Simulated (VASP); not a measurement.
# LaP (Fm-3m) in VASP: a series of runs

The runs below take LaP through single point, with r2SCAN.

Program: VASP 6.6.1. These are calculated values, not measurements. Logs are shortened: lines on timing, memory, paths and dates and some standing lists are left out, and cuts for length are marked.

### 1 The crystal as given

The structure is cubic, space group Fm-3m (No. 225). The conventional cell has a = 6.067 Å, b = 6.067 Å, c = 6.067 Å, α = 90.00°, β = 90.00°, γ = 90.00°. La (site symmetry m-3m) has 6 P at 3.03 Å as nearest neighbours. Around P (site symmetry m-3m) lie 6 La at 3.03 Å.

The cell comes from a database or a generator and needn't be the stable form of this composition.

### 2 Single point, r2SCAN

Input file POSCAR:

```
LaP
1.0
    0.0000000000      3.0332503348      3.0332503348
    3.0332503348      0.0000000000      3.0332503348
    3.0332503348      3.0332503348      0.0000000000
La P
1 1
Direct
    0.0000000000      0.0000000000      0.0000000000
    0.5000000000      0.5000000000      0.5000000000
```

Input file INCAR.step1:

```
SYSTEM = LaP
PREC = Accurate
ENCUT = 520
ISMEAR = -5
SIGMA = 0.05
LREAL = .FALSE.
LASPH = .TRUE.
NELM = 100
LMAXMIX = 6
NBANDS = 15
GGA = PE
ALGO = Normal
EDIFF = 1E-4
LWAVE = .TRUE.
LCHARG = .FALSE.
```

Input file INCAR.step2:

```
SYSTEM = LaP
PREC = Accurate
ENCUT = 520
EDIFF = 1E-7
ISMEAR = -1
SIGMA = 0.05
LREAL = .FALSE.
LASPH = .TRUE.
NELM = 100
ALGO = Normal
ISIF = 2
LWAVE = .FALSE.
LCHARG = .FALSE.
LMAXMIX = 6
METAGGA = R2SCAN
LMIXTAU = .TRUE.
LORBIT = 10
NBANDS = 15
ISTART = 1
```

Input file KPOINTS:

```
regular mesh
0
G
  12 12 12
  0 0 0
```

Potentials or basis: VASP PAW PBE potentials, release 64 (La, P).

Command:

```console
> cat potpaw_PBE.64/La/POTCAR potpaw_PBE.64/P/POTCAR > POTCAR
> cp INCAR.step1 INCAR
> mpirun -np 1 vasp_std > vasp.out
> cp INCAR.step2 INCAR
> mpirun -np 1 vasp_std > vasp.out
```

OUTCAR:

```text
SYSTEM = LaP
   PREC = Accurate
   ENCUT = 520
   EDIFF = 1E-7
   ISMEAR = -1
   LREAL = .FALSE.
   LASPH = .TRUE.
   NELM = 100
   ISIF = 2
   METAGGA = R2SCAN
   LORBIT = 10
   ISTART = 1

 ion  position               nearest neighbor table
   1  0.000  0.000  0.000-   2 3.03   2 3.03   2 3.03   2 3.03   2 3.03   2 3.03
   2  0.500  0.500  0.500-   1 3.03   1 3.03   1 3.03   1 3.03   1 3.03   1 3.03

  LATTYP: Found a face centered cubic cell.
 ALAT       =     6.0665006696

  Lattice vectors:

 A1 = (   0.0000000000,   3.0332503348,   3.0332503348)
 A2 = (   3.0332503348,   0.0000000000,   3.0332503348)
 A3 = (   3.0332503348,   3.0332503348,   0.0000000000)

Analysis of symmetry for initial positions (statically):
=====================================================================
 Subroutine PRICEL returns:
 Original cell was already a primitive cell.

 Routine SETGRP: Setting up the symmetry group for a
 face centered cubic supercell.

 Subroutine GETGRP returns: Found 48 space group operations
 (whereof 48 operations were pure point group operations)
 out of a pool of 48 trial point group operations.

The static configuration has the point symmetry O_h .

Analysis of symmetry for dynamics (positions and initial velocities):
=====================================================================
 Subroutine PRICEL returns:
 Original cell was already a primitive cell.

 Routine SETGRP: Setting up the symmetry group for a
 face centered cubic supercell.

 Subroutine GETGRP returns: Found 48 space group operations
 (whereof 48 operations were pure point group operations)
 out of a pool of 48 trial point group operations.

The dynamic configuration has the point symmetry O_h .

 Subroutine INISYM returns: Found 48 space group operations
 (whereof 48 operations are pure point group operations),
 and found     1 'primitive' translations

----------------------------------------------------------------------------------------

                                     Primitive cell

  volume of cell :      55.8155

  direct lattice vectors                    reciprocal lattice vectors
     0.000000000  3.033250335  3.033250335    -0.164839675  0.164839675  0.164839675
     3.033250335  0.000000000  3.033250335     0.164839675 -0.164839675  0.164839675
     3.033250335  3.033250335  0.000000000     0.164839675  0.164839675 -0.164839675

  length of vectors
     4.289663762  4.289663762  4.289663762     0.285510693  0.285510693  0.285510693

  position of ions in fractional coordinates (direct lattice)
     0.000000000  0.000000000  0.000000000
     0.500000000  0.500000000  0.500000000

  ion indices of the primitive-cell ions
   primitive index   ion index
                 1           1
                 2           2

----------------------------------------------------------------------------------------

 KPOINTS: regular mesh

Automatic generation of k-mesh.
 Grid dimensions read from file:
 generate k-points for:   12   12   12

 Generating k-lattice:

  Cartesian coordinates                     Fractional coordinates (reciprocal lattice)
    -0.013736640  0.013736640  0.013736640     0.083333333  0.000000000  0.000000000
     0.013736640 -0.013736640  0.013736640     0.000000000  0.083333333  0.000000000
     0.013736640  0.013736640 -0.013736640     0.000000000  0.000000000  0.083333333

  Length of vectors
     0.023792558  0.023792558  0.023792558

  Shift w.r.t. Gamma in fractional coordinates (k-lattice)
     0.000000000  0.000000000  0.000000000

 Subroutine IBZKPT returns following result:
 ===========================================

 Found     72 irreducible k-points:

 Following reciprocal coordinates:
            Coordinates               Weight
  0.000000  0.000000  0.000000      1.000000
  0.083333  0.000000  0.000000      8.000000
  0.166667  0.000000  0.000000      8.000000
  0.250000  0.000000  0.000000      8.000000
  0.333333  0.000000  0.000000      8.000000
  0.416667  0.000000  0.000000      8.000000
[... 16 lines left out ...]
  0.500000  0.166667  0.000000     24.000000
 -0.416667  0.166667  0.000000     24.000000
 [... further k-points ...]
   k-points           NKPTS =     72   k-points in BZ     NKDIM =     72   number of bands    NBANDS=     15
   number of dos      NEDOS =    301   number of ions     NIONS =      2
   total plane-waves  NPLWV =  32768
   dimension x,y,z NGX =    32 NGY =   32 NGZ =   32
   dimension x,y,z NGXF=    64 NGYF=   64 NGZF=   64
   ions per type =               1   1
   NGX,Y,Z   is equivalent  to a cutoff of  12.40, 12.40, 12.40 a.u.
   NGXF,Y,Z  is equivalent  to a cutoff of  24.80, 24.80, 24.80 a.u.
 SYSTEM =  LaP
   PREC   = accura    normal or accurate (medium, high low for compatibility)
   ISTART =      1    job   : 0-new  1-cont  2-samecut
   ICHARG =      0    charge: 1-file 2-atom 10-const
   ISPIN  =      1    spin polarized calculation?
   LNONCOLLINEAR =      F non collinear calculations
   LSORBIT =      F    spin-orbit coupling
   LASPH  =      T    aspherical Exc in radial PAW
   ENCUT  =  520.0 eV  38.22 Ry    6.18 a.u.   7.98  7.98  7.98*2*pi/ulx,y,z
   NELM   =    100;   NELMIN=  2; NELMDL=  0     # of ELM steps
   EDIFF  = 0.1E-06   stopping-criterion for ELM
   LREAL  =      F    real-space projection
   EDIFFG = 0.1E-05   stopping-criterion for IOM
   NSW    =      0    number of steps for IOM
   IBRION =     -1    ionic relax: 0-MD 1-quasi-New 2-CG
   NFREE  =      0    steps in history (QN), initial steepest desc. (CG)
   ISIF   =      2    stress and relaxation
   ISYM   =      2    0-nonsym 1-usesym 2-fastsym
   POTIM  = 0.5000    time-step for ionic-motion
   TEBEG  =    0.0;   TEEND  =   0.0 temperature during run
   PSTRESS=    0.0 pullay stress
   NELECT =      16.0000    total number of electrons
   NUPDOWN=      -1.0000    fix difference up-down
   EMIN   =  10.00;   EMAX   =-10.00  energy-range for DOS
   EFERMI =   0.00;   METHOD = LEGACY
   ISMEAR =    -1;   SIGMA  =   0.05  broadening in eV -4-tet -1-fermi 0-gaus
   EFERMI_NEDOS =   21; number of points for ismear=-14 and -15
   IALGO  =     38    algorithm
   IMIX   =      4    mixing-type and parameters
     AMIX     =   0.40;   BMIX     =  1.00
     AMIX_MAG =   1.60;   BMIX_MAG =  1.00
  volume/ion in A,a.u.               =      27.91       188.33
  Fermi-wavevector in a.u.,A,eV,Ry     =   1.079435  2.039837 15.853241  1.165180
  Thomas-Fermi vector in A             =   2.215400
   LORBIT       =     10    0 simple, 1 ext, 2 COOP (PROOUT), +10 PAW based schemes
   METAGGA = R2SCAN    functional components
   LHFCALC =     F    Hartree Fock is set to
   AEXX    =    0.0000 exact exchange contribution
   IVDW    =     0    specifies the selected vdW correction
   LEPSILON=     F    determine dielectric tensor
   LRPA    =     F    only Hartree local field effects (RPA)
 non-spin polarized calculation
  energy-cutoff  :      520.00
  volume of cell :       55.82
 maximum number of plane-waves:      1524
   NGX = 15   NGY = 15   NGZ = 15

 number of electron      15.9999999 magnetization

 Free energy of the ion-electron system (eV)
  ---------------------------------------------------
  ext. energy  EPLUGINS =         0.00000000
  ---------------------------------------------------
  free energy    TOTEN  =       -42.37961830 eV

  energy without entropy =      -42.37914865  energy(sigma->0) =      -42.37938347

 E-fermi :   6.3814     XC(G=0): -10.0930

 val. band max:        6.3231342455   @ k =   0.0000   0.0000   0.0000
 cond. band min:       6.4268496249   @ k =   0.5000   0.5000   0.0000
 fundamental gap:      0.1037153794
 Fermi energy:         6.3813920801

 k-point     1 :       0.0000    0.0000    0.0000
  band No.  band energies     occupation
      1     -26.6933      2.00000
      2      -9.7816      2.00000
      3      -9.7816      2.00000
      4      -9.7816      2.00000
      5      -3.2915      2.00000
      6       6.3231      1.52454
      7       6.3231      1.52454
      8       6.3231      1.52454
      9       8.2996      0.00000
     10       8.2996      0.00000
     11       8.2996      0.00000
     12       9.0894      0.00000
     13       9.0894      0.00000
     14       9.3130      0.00000
     15       9.8809      0.00000

 k-point     2 :       0.0833    0.0000    0.0000
  band No.  band energies     occupation
      1     -26.6902      2.00000
      2      -9.8310      2.00000
      3      -9.7847      2.00000
      4      -9.7847      2.00000
      5      -3.1990      2.00000
      6       6.0000      1.99903
      7       6.1057      1.99197
      8       6.1057      1.99197
      9       8.3158      0.00000
     10       8.4019      0.00000
     11       8.4019      0.00000
     12       9.2605      0.00000
     13       9.2605      0.00000
     14       9.4077      0.00000
     15       9.8818      0.00000
[... 365 lines left out ...]
      3      -9.9090      2.00000
      4      -9.8620      2.00000
      5      -2.1303      2.00000
      6       3.6947      2.00000
      7       4.7400      2.00000
      8       4.8330      2.00000
      9       8.6651      0.00000
     10       9.4205      0.00000
     11       9.4873      0.00000
     12       9.6907      0.00000
     13       9.7028      0.00000
     14       9.8051      0.00000
     15       9.8717      0.00000

 k-point    24 :      -0.4167    0.1667    0.0000
  band No.  band energies     occupation
      1     -26.6426      2.00000
      2     -10.3577      2.00000
      3      -9.9290      2.00000
      4      -9.8472      2.00000
      5      -2.0729      2.00000
      6       3.5871      2.00000
      7       4.6642      2.00000
      8       4.8241      2.00000
      9       9.0475      0.00000
     10       9.3190      0.00000
     11       9.4202      0.00000
     12       9.6791      0.00000
     13       9.7224      0.00000
     14       9.8082      0.00000
     15       9.8664      0.00000

 [... further k-points ...]

------------------------ aborting loop because EDIFF is reached ----------------------------------------

  FORCE on cell =-STRESS in cart. coord.  units (eV):
  Direction    XX          YY          ZZ          XY          YZ          ZX
  --------------------------------------------------------------------------------------
  -------------------------------------------------------------------------------------
  Total       -0.0098353     -0.0098353     -0.0098353     -0.0000000     -0.0000000     -0.0000000
  in kB       -0.2823220     -0.2823220     -0.2823220     -0.0000000     -0.0000000     -0.0000000
  external PRESSURE =      -0.2823220 kB  Pullay stress =       0.0000000 kB

 VOLUME and BASIS-vectors are now :
 -----------------------------------------------------------------------------
  energy-cutoff  :      520.00
  volume of cell :       55.82
      direct lattice vectors                 reciprocal lattice vectors
     0.000000000  3.033250335  3.033250335    -0.164839675  0.164839675  0.164839675
     3.033250335  0.000000000  3.033250335     0.164839675 -0.164839675  0.164839675
     3.033250335  3.033250335  0.000000000     0.164839675  0.164839675 -0.164839675

 POSITION                                       TOTAL-FORCE (eV/Angst)
 -----------------------------------------------------------------------------------
      0.00000      0.00000      0.00000         0.000000      0.000000     -0.000000
      3.03325      3.03325      3.03325         0.000000     -0.000000      0.000000
 -----------------------------------------------------------------------------------
    total drift:                               -0.000000      0.000000      0.000000

  FREE ENERGIE OF THE ION-ELECTRON SYSTEM (eV)
  ---------------------------------------------------
  free  energy   TOTEN  =       -42.3796182985 eV

  energy  without entropy=      -42.3791486466  energy(sigma->0) =      -42.37938347

 total charge

# of ion       s       p       d       f       tot
--------------------------------------------------
    1        1.992   5.696   0.622   0.122   8.432
    2        1.025   1.541   0.000   0.000   2.566
--------------------------------------------------
tot          3.017   7.237   0.622   0.122  10.998
```

Run time: 3 min. Hardware: 1 thread of Intel Xeon 6975P-C (Granite Rapids), shared host; peak memory 0.24 GiB.

Results:

| Quantity | Value |
| --- | --- |
| Free energy | -42.3796 eV |
| Pressure | 0.0 GPa |
| Band gap on the k mesh | 0.10 eV, indirect (least direct gap 0.36 eV) |
| Valence electrons inside the program's atomic spheres | La 8.43; P 2.57 |

Caveat: the PAW data sets were made with another functional, which shifts forces and pressure a little; spin-orbit coupling is left out, which moves the levels of the heavy elements.

### 3 Single point, r2SCAN (volume scaled by 0.9405)

Input file POSCAR:

```
LaP
1.0
    0.0000000000      2.9718566304      2.9718566304
    2.9718566304      0.0000000000      2.9718566304
    2.9718566304      2.9718566304      0.0000000000
La P
1 1
Direct
    0.0000000000      0.0000000000      0.0000000000
    0.5000000000      0.5000000000      0.5000000000
```

Input file INCAR.step1:

```
SYSTEM = LaP
PREC = Accurate
ENCUT = 520
ISMEAR = -1
SIGMA = 0.05
LREAL = .False.
LASPH = .True.
NELM = 100
NBANDS = 15
GGA = PE
ALGO = Normal
EDIFF = 1E-4
LWAVE = .True.
LCHARG = .False.
```

Input file INCAR.step2:

```
SYSTEM = LaP
PREC = Accurate
ENCUT = 520
EDIFF = 1E-6
ISMEAR = -1
SIGMA = 0.05
LREAL = .False.
LASPH = .True.
NELM = 100
ALGO = Normal
ISIF = 2
LWAVE = .False.
LCHARG = .True.
METAGGA = R2SCAN
LMIXTAU = .True.
LELF = .True.
LVHAR = .True.
NBANDS = 15
ISTART = 1
```

Input file KPOINTS:

```
regular mesh
0
Gamma
  12 12 12
  0 0 0
```

Potentials or basis: VASP PAW PBE potentials, release 64 (La, P).

Command:

```console
> cat potpaw_PBE.64/La/POTCAR potpaw_PBE.64/P/POTCAR > POTCAR
> cp INCAR.step1 INCAR
> mpirun -np 1 vasp_std > vasp.out
> cp INCAR.step2 INCAR
> mpirun -np 1 vasp_std > vasp.out
```

OUTCAR:

```text
SYSTEM = LaP
   PREC = Accurate
   ENCUT = 520
   EDIFF = 1E-6
   ISMEAR = -1
   LREAL = .False.
   LASPH = .True.
   NELM = 100
   ISIF = 2
   METAGGA = R2SCAN
   ISTART = 1

 ion  position               nearest neighbor table
   1  0.000  0.000  0.000-   2 2.97   2 2.97   2 2.97   2 2.97   2 2.97   2 2.97
   2  0.500  0.500  0.500-   1 2.97   1 2.97   1 2.97   1 2.97   1 2.97   1 2.97

  LATTYP: Found a face centered cubic cell.
 ALAT       =     5.9437132608

[... 619 lines left out ...]
 [... further k-points ...]

------------------------ aborting loop because EDIFF is reached ----------------------------------------

  FORCE on cell =-STRESS in cart. coord.  units (eV):
  Direction    XX          YY          ZZ          XY          YZ          ZX
  --------------------------------------------------------------------------------------
  -------------------------------------------------------------------------------------
  Total        1.7109078      1.7109078      1.7109078      0.0000000      0.0000000      0.0000000
  in kB       52.2184099     52.2184099     52.2184099      0.0000000      0.0000000      0.0000000
  external PRESSURE =      52.2184099 kB  Pullay stress =       0.0000000 kB

 VOLUME and BASIS-vectors are now :
 -----------------------------------------------------------------------------
  energy-cutoff  :      520.00
  volume of cell :       52.49
      direct lattice vectors                 reciprocal lattice vectors
     0.000000000  2.971856630  2.971856630    -0.168244994  0.168244994  0.168244994
     2.971856630  0.000000000  2.971856630     0.168244994 -0.168244994  0.168244994
     2.971856630  2.971856630  0.000000000     0.168244994  0.168244994 -0.168244994

 POSITION                                       TOTAL-FORCE (eV/Angst)
 -----------------------------------------------------------------------------------
      0.00000      0.00000      0.00000         0.000000     -0.000000      0.000000
      2.97186      2.97186      2.97186         0.000000      0.000000     -0.000000
 -----------------------------------------------------------------------------------
    total drift:                               -0.000000     -0.000000      0.000000

  FREE ENERGIE OF THE ION-ELECTRON SYSTEM (eV)
  ---------------------------------------------------
  free  energy   TOTEN  =       -42.3278961480 eV

  energy  without entropy=      -42.3269717202  energy(sigma->0) =      -42.32743393
```

OUTCAR.step1:

```text
SYSTEM = LaP
   PREC = Accurate
   ENCUT = 520
   ISMEAR = -1
   LREAL = .False.
   LASPH = .True.
[... 653 lines left out ...]
      0.00000      0.00000      0.00000        -0.000000      0.000000     -0.000000
      2.97186      2.97186      2.97186         0.000000      0.000000      0.000000
 -----------------------------------------------------------------------------------
    total drift:                                0.000000     -0.000000     -0.000000

  FREE ENERGIE OF THE ION-ELECTRON SYSTEM (eV)
  ---------------------------------------------------
  free  energy   TOTEN  =       -13.4160640323 eV

  energy  without entropy=      -13.4145579348  energy(sigma->0) =      -13.41531098
```

OSZICAR.step1:

```text
N       E                     dE             d eps       ncg     rms          rms(c)
DAV:   1     0.125691095893E+03    0.12569E+03   -0.57789E+03  2208   0.140E+03
DAV:   2     0.601142076767E+00   -0.12509E+03   -0.11215E+03  2607   0.200E+02
DAV:   3    -0.129781469704E+02   -0.13579E+02   -0.12982E+02  3235   0.101E+02
DAV:   4    -0.136895761579E+02   -0.71143E+00   -0.70117E+00  3816   0.185E+01
DAV:   5    -0.137175415345E+02   -0.27965E-01   -0.27959E-01  2998   0.301E+00    0.436E+00
DAV:   6    -0.134044177071E+02    0.31312E+00   -0.12339E+00  3634   0.503E+00    0.299E+00
DAV:   7    -0.134064021116E+02   -0.19844E-02   -0.94218E-02  3335   0.202E+00    0.148E+00
DAV:   8    -0.134159480503E+02   -0.95459E-02   -0.32954E-02  3470   0.183E+00    0.252E-01
DAV:   9    -0.134160634305E+02   -0.11538E-03   -0.32124E-03  3822   0.695E-01    0.171E-01
DAV:  10    -0.134160640323E+02   -0.60181E-06   -0.17885E-04  2949   0.155E-01
   1 F= -.13416064E+02 E0= -.13415311E+02  d E =-.150610E-02
```

It took 96 s on 1 thread of Intel Xeon 6975P-C (Granite Rapids), shared host; peak memory 0.23 GiB.

Results:

```
Free energy            : -42.3279 eV
Pressure               : 5.2 GPa
Band gap on the k mesh : none (metal or under the smearing width)
```

Caveat: the PAW data sets were made with another functional, which shifts forces and pressure a little. Spin-orbit coupling is left out, which matters for the levels of La.
